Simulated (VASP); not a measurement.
Write the native input for VASP 6.6.1 that does the following.

```yaml
Task: single point
Functional: LDA
Potentials_or_basis: VASP PAW LDA potentials, release 64 (W_sv, Te, Mo_sv, S)
Cutoff: 520 eV
k_mesh: 9 × 9 × 1
Occupations: fermi-dirac, width 0.05 eV
Spin: no spin polarisation
Dipole_correction: no
Further_INCAR_settings: ALGO = Normal; EDIFF = 1e-06; NBANDS = 49
```

The structure of Te2MoW2S4 lies in POSCAR:

```
Te2MoW2S4
1.0
    3.2974321046      0.0000000000      0.0000000000
   -1.6487160523      2.8556599698      0.0000000000
    0.0000000000      0.0000000000     30.5020660000
W Te Mo S
2 2 1 4
Direct
    0.3333333333      0.6666666667      0.3470200000
    0.0000000000      0.0000000000      0.5783190000
    0.3333333333      0.6666666667      0.1783370000
    0.3333333333      0.6666666667      0.0529170000
    0.0000000000      0.0000000000      0.1156140000
    0.0000000000      0.0000000000      0.2966420000
    0.3333333333      0.6666666667      0.6286960000
    0.3333333333      0.6666666667      0.5279300000
    0.0000000000      0.0000000000      0.3973670000
```

The input as run:

INCAR

```
SYSTEM = Te2MoW2S4
ALGO = Normal ; EDIFF = 1E-6
ENCUT = 520 ; ISIF = 2
ISMEAR = -1 ; LASPH = .TRUE.
LCHARG = .FALSE. ; LREAL = .FALSE.
LWAVE = .FALSE. ; NBANDS = 49
NELM = 80 ; PREC = Accurate
SIGMA = 0.05
```

KPOINTS

```
k-points
0
G
  9 9 1
  0 0 0
```

Potentials or basis: VASP PAW LDA potentials, release 64 (W_sv, Te, Mo_sv, S).

Run with:

```console
$ cat potpaw_LDA.64/W_sv/POTCAR potpaw_LDA.64/Te/POTCAR potpaw_LDA.64/Mo_sv/POTCAR potpaw_LDA.64/S/POTCAR > POTCAR
$ mpirun -np 1 vasp_std > vasp.out
```

It gave:

```yaml
Largest_force: 0.646 eV/Å
Band_gap_on_the_k_mesh: 0.19 eV (least direct gap 0.57 eV)
```

Caveat: spin-orbit coupling is left out, which moves the levels of the heavy elements.

Wall time 10 min on 1 thread of Intel Xeon 8259CL (shared host), peak memory 0.46 GiB.
